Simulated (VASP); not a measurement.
# LaTe (Fm-3m) in VASP: notebook

One crystal, LaTe, is run at these levels: PBE, BLYP+D3; tasks: single point, relaxation of cell and atoms.

Program: VASP 6.6.1. These are calculated values, not measurements. Logs are shortened: lines on timing, memory, paths and dates and some standing lists are left out, and cuts for length are marked.

## 1. The crystal as given

Symmetry: Fm-3m, No. 225, cubic system. Conventional cell: a = 6.436 Å, b = 6.436 Å, c = 6.436 Å, α = 90.00°, β = 90.00°, γ = 90.00°. La (site symmetry m-3m) is surrounded by 6 Te at 3.22 Å. Te (site symmetry m-3m) has 6 La at 3.22 Å as nearest neighbours.

## 2. Single point, PBE

INCAR

```
  PREC = Accurate
  ENCUT = 520
  EDIFF = 1E-6
  ISMEAR = 0
  SIGMA = 0.025
  LREAL = False
  LASPH = True
  NELM = 100
  ALGO = Fast
  ISIF = 2
  LWAVE = False
  LCHARG = True
  GGA = PE
  LELF = True
  LVHAR = True
  NBANDS = 16
```

KPOINTS

```
Automatic mesh
0
Gamma
  7 7 7
```

POSCAR

```
LaTe
1.0
    0.0000000000      3.2180000000      3.2180000000
    3.2180000000      0.0000000000      3.2180000000
    3.2180000000      3.2180000000      0.0000000000
La Te
1 1
Direct
    0.0000000000      0.0000000000      0.0000000000
    0.5000000000      0.5000000000      0.5000000000
```

Potentials or basis: VASP PAW PBE potentials, release 64 (La, Te).

The run is started by

```console
$ cat potpaw_PBE.64/La/POTCAR potpaw_PBE.64/Te/POTCAR > POTCAR
$ mpirun -np 1 vasp_std > vasp.out
```

OUTCAR:

```text
PREC = Accurate
   ENCUT = 520
   EDIFF = 1E-6
   ISMEAR = 0
   LREAL = False
   LASPH = True
   NELM = 100
   ISIF = 2
   GGA = PE

 ion  position               nearest neighbor table
   1  0.000  0.000  0.000-   2 3.22   2 3.22   2 3.22   2 3.22   2 3.22   2 3.22
   2  0.500  0.500  0.500-   1 3.22   1 3.22   1 3.22   1 3.22   1 3.22   1 3.22

  LATTYP: Found a face centered cubic cell.
 ALAT       =     6.4360000000

  Lattice vectors:

 A1 = (   0.0000000000,   3.2180000000,   3.2180000000)
 A2 = (   3.2180000000,   0.0000000000,   3.2180000000)
 A3 = (   3.2180000000,   3.2180000000,   0.0000000000)

Analysis of symmetry for initial positions (statically):
=====================================================================
 Subroutine PRICEL returns:
 Original cell was already a primitive cell.

 Routine SETGRP: Setting up the symmetry group for a
 face centered cubic supercell.

 Subroutine GETGRP returns: Found 48 space group operations
 (whereof 48 operations were pure point group operations)
 out of a pool of 48 trial point group operations.

The static configuration has the point symmetry O_h .

Analysis of symmetry for dynamics (positions and initial velocities):
=====================================================================
 Subroutine PRICEL returns:
 Original cell was already a primitive cell.

 Routine SETGRP: Setting up the symmetry group for a
 face centered cubic supercell.

 Subroutine GETGRP returns: Found 48 space group operations
 (whereof 48 operations were pure point group operations)
 out of a pool of 48 trial point group operations.

The dynamic configuration has the point symmetry O_h .

 Subroutine INISYM returns: Found 48 space group operations
 (whereof 48 operations are pure point group operations),
 and found     1 'primitive' translations

----------------------------------------------------------------------------------------

                                     Primitive cell

  volume of cell :      66.6482

  direct lattice vectors                    reciprocal lattice vectors
     0.000000000  3.218000000  3.218000000    -0.155376010  0.155376010  0.155376010
     3.218000000  0.000000000  3.218000000     0.155376010 -0.155376010  0.155376010
     3.218000000  3.218000000  0.000000000     0.155376010  0.155376010 -0.155376010

  length of vectors
     4.550939244  4.550939244  4.550939244     0.269119144  0.269119144  0.269119144
[... 76 lines left out ...]
   EDIFF  = 0.1E-05   stopping-criterion for ELM
   LREAL  =      F    real-space projection
   EDIFFG = 0.1E-04   stopping-criterion for IOM
   NSW    =      0    number of steps for IOM
   IBRION =     -1    ionic relax: 0-MD 1-quasi-New 2-CG
   NFREE  =      0    steps in history (QN), initial steepest desc. (CG)
   ISIF   =      2    stress and relaxation
   ISYM   =      2    0-nonsym 1-usesym 2-fastsym
   POTIM  = 0.5000    time-step for ionic-motion
   TEBEG  =    0.0;   TEEND  =   0.0 temperature during run
   PSTRESS=    0.0 pullay stress
   NELECT =      17.0000    total number of electrons
   NUPDOWN=      -1.0000    fix difference up-down
   EMIN   =  10.00;   EMAX   =-10.00  energy-range for DOS
   EFERMI =   0.00;   METHOD = LEGACY
   ISMEAR =     0;   SIGMA  =   0.03  broadening in eV -4-tet -1-fermi 0-gaus
   EFERMI_NEDOS =   21; number of points for ismear=-14 and -15
   IALGO  =     68    algorithm
   IMIX   =      4    mixing-type and parameters
     AMIX     =   0.40;   BMIX     =  1.00
     AMIX_MAG =   1.60;   BMIX_MAG =  1.00
  volume/ion in A,a.u.               =      33.32       224.88
  Fermi-wavevector in a.u.,A,eV,Ry     =   1.038234  1.961977 14.666116  1.077929
  Thomas-Fermi vector in A             =   2.172708
   LORBIT       =      0    0 simple, 1 ext, 2 COOP (PROOUT), +10 PAW based schemes
   GGA     = PE    functional components
   LHFCALC =     F    Hartree Fock is set to
   AEXX    =    0.0000 exact exchange contribution
   IVDW    =     0    specifies the selected vdW correction
   LEPSILON=     F    determine dielectric tensor
   LRPA    =     F    only Hartree local field effects (RPA)
 non-spin polarized calculation
 RMM-DIIS sequential band-by-band and
 Gauss-broadening in eV      SIGMA  =   0.03
  energy-cutoff  :      520.00
  volume of cell :       66.65
 maximum number of plane-waves:      1814
 NGX is ok and might be reduce to    36
   NGX = 17   NGY = 17   NGZ = 17

 number of electron      16.9999999 magnetization

 Free energy of the ion-electron system (eV)
  ---------------------------------------------------
  ext. energy  EPLUGINS =         0.00000000
  ---------------------------------------------------
  free energy    TOTEN  =       -11.19994719 eV

  energy without entropy =      -11.19886766  energy(sigma->0) =      -11.19940742

 E-fermi :   8.4654     XC(G=0):  -9.5484

 val. band max:        8.3987037575   @ k =   0.1429   0.0000   0.0000
 cond. band min:       8.4692108668   @ k =   0.4286   0.1429   0.0000
 fundamental gap:      0.0705071093
 Fermi energy:         8.4654465639

 k-point     1 :       0.0000    0.0000    0.0000
  band No.  band energies     occupation
      1     -25.1068      2.00000
      2      -8.7697      2.00000
      3      -8.7697      2.00000
      4      -8.7697      2.00000
      5      -3.9529      2.00000
      6       6.0518      2.00000
[... 357 lines left out ...]
      3      -8.9835      2.00000
      4      -8.8762      2.00000
      5      -3.2922      2.00000
      6       4.2382      2.00000
[... 8 lines left out ...]
     15       9.8404      0.00000
     16      10.2194      0.00000

------------------------ aborting loop because EDIFF is reached ----------------------------------------

  FORCE on cell =-STRESS in cart. coord.  units (eV):
  Direction    XX          YY          ZZ          XY          YZ          ZX
  --------------------------------------------------------------------------------------
  -------------------------------------------------------------------------------------
  Total        0.5364710      0.5364710      0.5364710      0.0000000     -0.0000000      0.0000000
  in kB       12.8964074     12.8964074     12.8964074      0.0000000     -0.0000000      0.0000000
  external PRESSURE =      12.8964074 kB  Pullay stress =       0.0000000 kB

 VOLUME and BASIS-vectors are now :
 -----------------------------------------------------------------------------
  energy-cutoff  :      520.00
  volume of cell :       66.65
      direct lattice vectors                 reciprocal lattice vectors
     0.000000000  3.218000000  3.218000000    -0.155376010  0.155376010  0.155376010
     3.218000000  0.000000000  3.218000000     0.155376010 -0.155376010  0.155376010
     3.218000000  3.218000000  0.000000000     0.155376010  0.155376010 -0.155376010

 POSITION                                       TOTAL-FORCE (eV/Angst)
 -----------------------------------------------------------------------------------
      0.00000      0.00000      0.00000         0.000000      0.000000      0.000000
      3.21800      3.21800      3.21800        -0.000000     -0.000000     -0.000000
 -----------------------------------------------------------------------------------
    total drift:                                0.000000      0.000000      0.000000

  FREE ENERGIE OF THE ION-ELECTRON SYSTEM (eV)
  ---------------------------------------------------
  free  energy   TOTEN  =       -11.1999471903 eV

  energy  without entropy=      -11.1988676589  energy(sigma->0) =      -11.19940742
```

OSZICAR:

```text
N       E                     dE             d eps       ncg     rms          rms(c)
DAV:   1     0.136615305096E+03    0.13662E+03   -0.57423E+03   640   0.124E+03
DAV:   2     0.340276654642E+01   -0.13321E+03   -0.12141E+03   856   0.189E+02
DAV:   3    -0.104551038385E+02   -0.13858E+02   -0.13643E+02   912   0.962E+01
[... 17 lines left out ...]
RMM:  21    -0.111999474420E+02   -0.22530E-05   -0.21647E-05   935   0.184E-02    0.236E-02
RMM:  22    -0.111999452828E+02    0.21592E-05   -0.18129E-05   984   0.246E-02    0.116E-02
RMM:  23    -0.111999452505E+02    0.32294E-07   -0.15089E-05  1002   0.256E-02    0.393E-03
RMM:  24    -0.111999464919E+02   -0.12414E-05   -0.14420E-05   903   0.209E-02    0.294E-03
RMM:  25    -0.111999471903E+02   -0.69834E-06   -0.73379E-06   868   0.171E-02
   1 F= -.11199947E+02 E0= -.11199407E+02  d E =-.107953E-02
```

It took 27 s on 1 thread of Intel Xeon 6975P-C (Granite Rapids), shared host; peak memory 0.22 GiB.

What came out:

```
Free energy            : -11.1999 eV
Pressure               : 1.3 GPa
Band gap on the k mesh : none (metal or under the smearing width)
```

Levels at points of the mesh, in eV from the Fermi level:
| k point | band 5 | band 6 | band 7 | band 8 | band 9 | band 10 | band 11 | band 12 | band 13 | band 14 |
| --- | --- | --- | --- | --- | --- | --- | --- | --- | --- | --- |
| (0.00, 0.00, 0.00) | -12.42 | -2.41 | -2.41 | -2.41 | -0.11 | -0.11 | -0.11 | 0.55 | 0.55 | 0.97 |

## 3. Single point, PBE

INCAR

```
  PREC = Accurate
  ENCUT = 520
  EDIFF = 1E-6
  ISMEAR = 0
  SIGMA = 0.028999999999999998
  LREAL = F
  LASPH = T
  NELM = 80
  ALGO = Normal
  ISIF = 2
  LWAVE = F
  LCHARG = F
  GGA = PE
  NBANDS = 16
```

KPOINTS

```
regular mesh
0
Gamma
  7 7 7
```

POSCAR is that of step 2.

Potentials or basis: VASP PAW PBE potentials, release 64 (La, Te).

The run is started by

```console
$ cat potpaw_PBE.64/La/POTCAR potpaw_PBE.64/Te/POTCAR > POTCAR
$ mpirun -np 1 vasp_std > vasp.out
```

OUTCAR:

```text
PREC = Accurate
   ENCUT = 520
   EDIFF = 1E-6
   ISMEAR = 0
   LREAL = F
   LASPH = T
   NELM = 80
   ISIF = 2
   GGA = PE

 ion  position               nearest neighbor table
   1  0.000  0.000  0.000-   2 3.22   2 3.22   2 3.22   2 3.22   2 3.22   2 3.22
   2  0.500  0.500  0.500-   1 3.22   1 3.22   1 3.22   1 3.22   1 3.22   1 3.22

  LATTYP: Found a face centered cubic cell.
 ALAT       =     6.4360000000

  Lattice vectors:

 A1 = (   0.0000000000,   3.2180000000,   3.2180000000)
 A2 = (   3.2180000000,   0.0000000000,   3.2180000000)
 A3 = (   3.2180000000,   3.2180000000,   0.0000000000)

Analysis of symmetry for initial positions (statically):
=====================================================================
 Subroutine PRICEL returns:
 Original cell was already a primitive cell.

 Routine SETGRP: Setting up the symmetry group for a
 face centered cubic supercell.

 Subroutine GETGRP returns: Found 48 space group operations
[... 157 lines left out ...]
  ---------------------------------------------------
  free energy    TOTEN  =       -11.20012598 eV

  energy without entropy =      -11.19883254  energy(sigma->0) =      -11.19947926

 E-fermi :   8.4645     XC(G=0):  -9.5483

 val. band max:        8.3988217864   @ k =   0.1429   0.0000   0.0000
 cond. band min:       8.4693282540   @ k =   0.4286   0.1429   0.0000
 fundamental gap:      0.0705064676
 Fermi energy:         8.4644565987

 k-point     1 :       0.0000    0.0000    0.0000
  band No.  band energies     occupation
      1     -25.1065      2.00000
      2      -8.7693      2.00000
      3      -8.7693      2.00000
      4      -8.7693      2.00000
      5      -3.9527      2.00000
      6       6.0520      2.00000
[... 357 lines left out ...]
      3      -8.9832      2.00000
      4      -8.8759      2.00000
      5      -3.2921      2.00000
      6       4.2383      2.00000
[... 8 lines left out ...]
     15       9.8406      0.00000
     16      10.2196      0.00000

------------------------ aborting loop because EDIFF is reached ----------------------------------------

  FORCE on cell =-STRESS in cart. coord.  units (eV):
  Direction    XX          YY          ZZ          XY          YZ          ZX
  --------------------------------------------------------------------------------------
  -------------------------------------------------------------------------------------
  Total        0.5382150      0.5382150      0.5382150     -0.0000000      0.0000000     -0.0000000
  in kB       12.9383315     12.9383315     12.9383315     -0.0000000      0.0000000     -0.0000000
  external PRESSURE =      12.9383315 kB  Pullay stress =       0.0000000 kB

 VOLUME and BASIS-vectors are now :
 -----------------------------------------------------------------------------
  energy-cutoff  :      520.00
  volume of cell :       66.65
      direct lattice vectors                 reciprocal lattice vectors
     0.000000000  3.218000000  3.218000000    -0.155376010  0.155376010  0.155376010
     3.218000000  0.000000000  3.218000000     0.155376010 -0.155376010  0.155376010
     3.218000000  3.218000000  0.000000000     0.155376010  0.155376010 -0.155376010

 POSITION                                       TOTAL-FORCE (eV/Angst)
 -----------------------------------------------------------------------------------
      0.00000      0.00000      0.00000         0.000000      0.000000     -0.000000
      3.21800      3.21800      3.21800        -0.000000     -0.000000      0.000000
 -----------------------------------------------------------------------------------
    total drift:                                0.000000      0.000000      0.000000

  FREE ENERGIE OF THE ION-ELECTRON SYSTEM (eV)
  ---------------------------------------------------
  free  energy   TOTEN  =       -11.2001259832 eV

  energy  without entropy=      -11.1988325412  energy(sigma->0) =      -11.19947926
```

OSZICAR:

```text
N       E                     dE             d eps       ncg     rms          rms(c)
DAV:   1     0.136615080244E+03    0.13662E+03   -0.57423E+03   640   0.124E+03
DAV:   2     0.340248925950E+01   -0.13321E+03   -0.12141E+03   856   0.189E+02
DAV:   3    -0.104551948297E+02   -0.13858E+02   -0.13643E+02   912   0.962E+01
DAV:   4    -0.112052003859E+02   -0.75001E+00   -0.74662E+00  1128   0.177E+01
DAV:   5    -0.112227560306E+02   -0.17556E-01   -0.17477E-01   856   0.248E+00    0.370E+00
DAV:   6    -0.111878860315E+02    0.34870E-01   -0.13720E-01  1168   0.339E+00    0.244E+00
DAV:   7    -0.111953379730E+02   -0.74519E-02   -0.68154E-02   904   0.180E+00    0.786E-01
DAV:   8    -0.112003393265E+02   -0.50014E-02   -0.16870E-02  1208   0.928E-01    0.208E-01
DAV:   9    -0.112001586734E+02    0.18065E-03   -0.23790E-03   976   0.323E-01    0.937E-02
DAV:  10    -0.112001294995E+02    0.29174E-04   -0.19846E-04  1008   0.126E-01    0.421E-02
DAV:  11    -0.112001273832E+02    0.21163E-05   -0.57226E-05  1096   0.619E-02    0.124E-02
DAV:  12    -0.112001257979E+02    0.15854E-05   -0.11001E-05   992   0.336E-02    0.215E-03
DAV:  13    -0.112001259832E+02   -0.18529E-06   -0.45154E-07   752   0.728E-03
   1 F= -.11200126E+02 E0= -.11199479E+02  d E =-.129344E-02
```

stdout:

```text
POSCAR found type information on POSCAR LaTe
 POSCAR found :  2 types and       2 ions
 scaLAPACK will be used
 LDA part: xc-table for (Slater+PW92), standard interpolation
 POSCAR, INCAR and KPOINTS ok, starting setup
 FFT: planning ... GRIDC
 FFT: planning ... GRID_SOFT
 FFT: planning ... GRID
 WAVECAR not read
 entering main loop
```

Wall time 54 s (1 thread of Intel Xeon Platinum 8375C at 2.90GHz (Ice Lake), shared host); peak memory 0.22 GiB.

What came out:

- Free energy: -11.2001 eV
- Pressure: 1.3 GPa
- Band gap on the k mesh: none (metal or under the smearing width)

Levels at points of the mesh, in eV from the Fermi level:
| k point | band 7 | band 8 | band 9 | band 10 | band 11 | band 12 |
| --- | --- | --- | --- | --- | --- | --- |
| (0.00, 0.00, 0.00) | -2.41 | -2.41 | -0.11 | -0.11 | -0.11 | 0.55 |

The run has no spin-orbit coupling, so splittings on La, Te are missing.

## 4. Relaxation of cell and atoms, PBE

INCAR

```
SYSTEM = LaTe
  PREC = Accurate
  ENCUT = 600
  EDIFF = 1E-6
  ISMEAR = -1
  SIGMA = 0.05
  LREAL = .False.
  LASPH = .True.
  NELM = 80
  ALGO = Normal
  ISIF = 3
  LWAVE = .False.
  LCHARG = .False.
  GGA = PE
  IBRION = 2
  NSW = 60
  EDIFFG = -0.005
```

KPOINTS

```
Automatic mesh
0
Gamma
  7 7 7
  0 0 0
```

POSCAR is that of step 3.

Potentials or basis: VASP PAW PBE potentials, release 54 (La, Te).

The run is started by

```console
$ cat potpaw_PBE.54/La/POTCAR potpaw_PBE.54/Te/POTCAR > POTCAR
$ mpirun -np 1 vasp_std > vasp.out
```

It took 91 s on 1 thread of Intel Xeon Platinum 8375C at 2.90GHz (Ice Lake), shared host; peak memory 0.22 GiB.

It converged, with:

| Property | Result |
| --- | --- |
| Free energy | -11.2140 eV |
| Relaxed volume | 34.09 Å³/atom |
| Relaxed cell | a = 4.586 Å, b = 4.586 Å, c = 4.586 Å, α = 60.00°, β = 60.00°, γ = 60.00° |
| Space group after relaxing (to 0.05 Å) | Fm-3m (No. 225) |
| Energy gained by relaxing | 3.1 meV/atom |
| Ionic steps | 3 |
| Pressure after relaxing | 0.0 GPa |
| Band gap on the k mesh | none (metal or under the smearing width) |

The path:
```csv
step,energy change (eV),largest force (eV/Å),pressure (GPa),volume (Å³)
1,0.0000,0.0000,1.32,66.65
2,-0.0031,0.0000,-0.87,69.33
3,-0.0062,0.0000,0.01,68.19
```

Final structure:
```
La Te
1.0
     0.00000    3.24262    3.24262
     3.24262    0.00000    3.24262
     3.24262    3.24262    0.00000
La Te
1 1
Direct
  0.00000 0.00000 0.00000
  0.50000 0.50000 0.50000
```

Levels at points of the mesh, in eV from the Fermi level:
| k point | band 7 | band 8 | band 9 | band 10 | band 11 | band 12 |
| --- | --- | --- | --- | --- | --- | --- |
| (0.00, 0.00, 0.00) | -2.39 | -2.39 | -0.07 | -0.07 | -0.07 | 0.56 |

The run has no spin-orbit coupling, so splittings on La, Te are missing. Zero-point motion and thermal expansion aren't in these numbers.

[end of part 1 of 2]
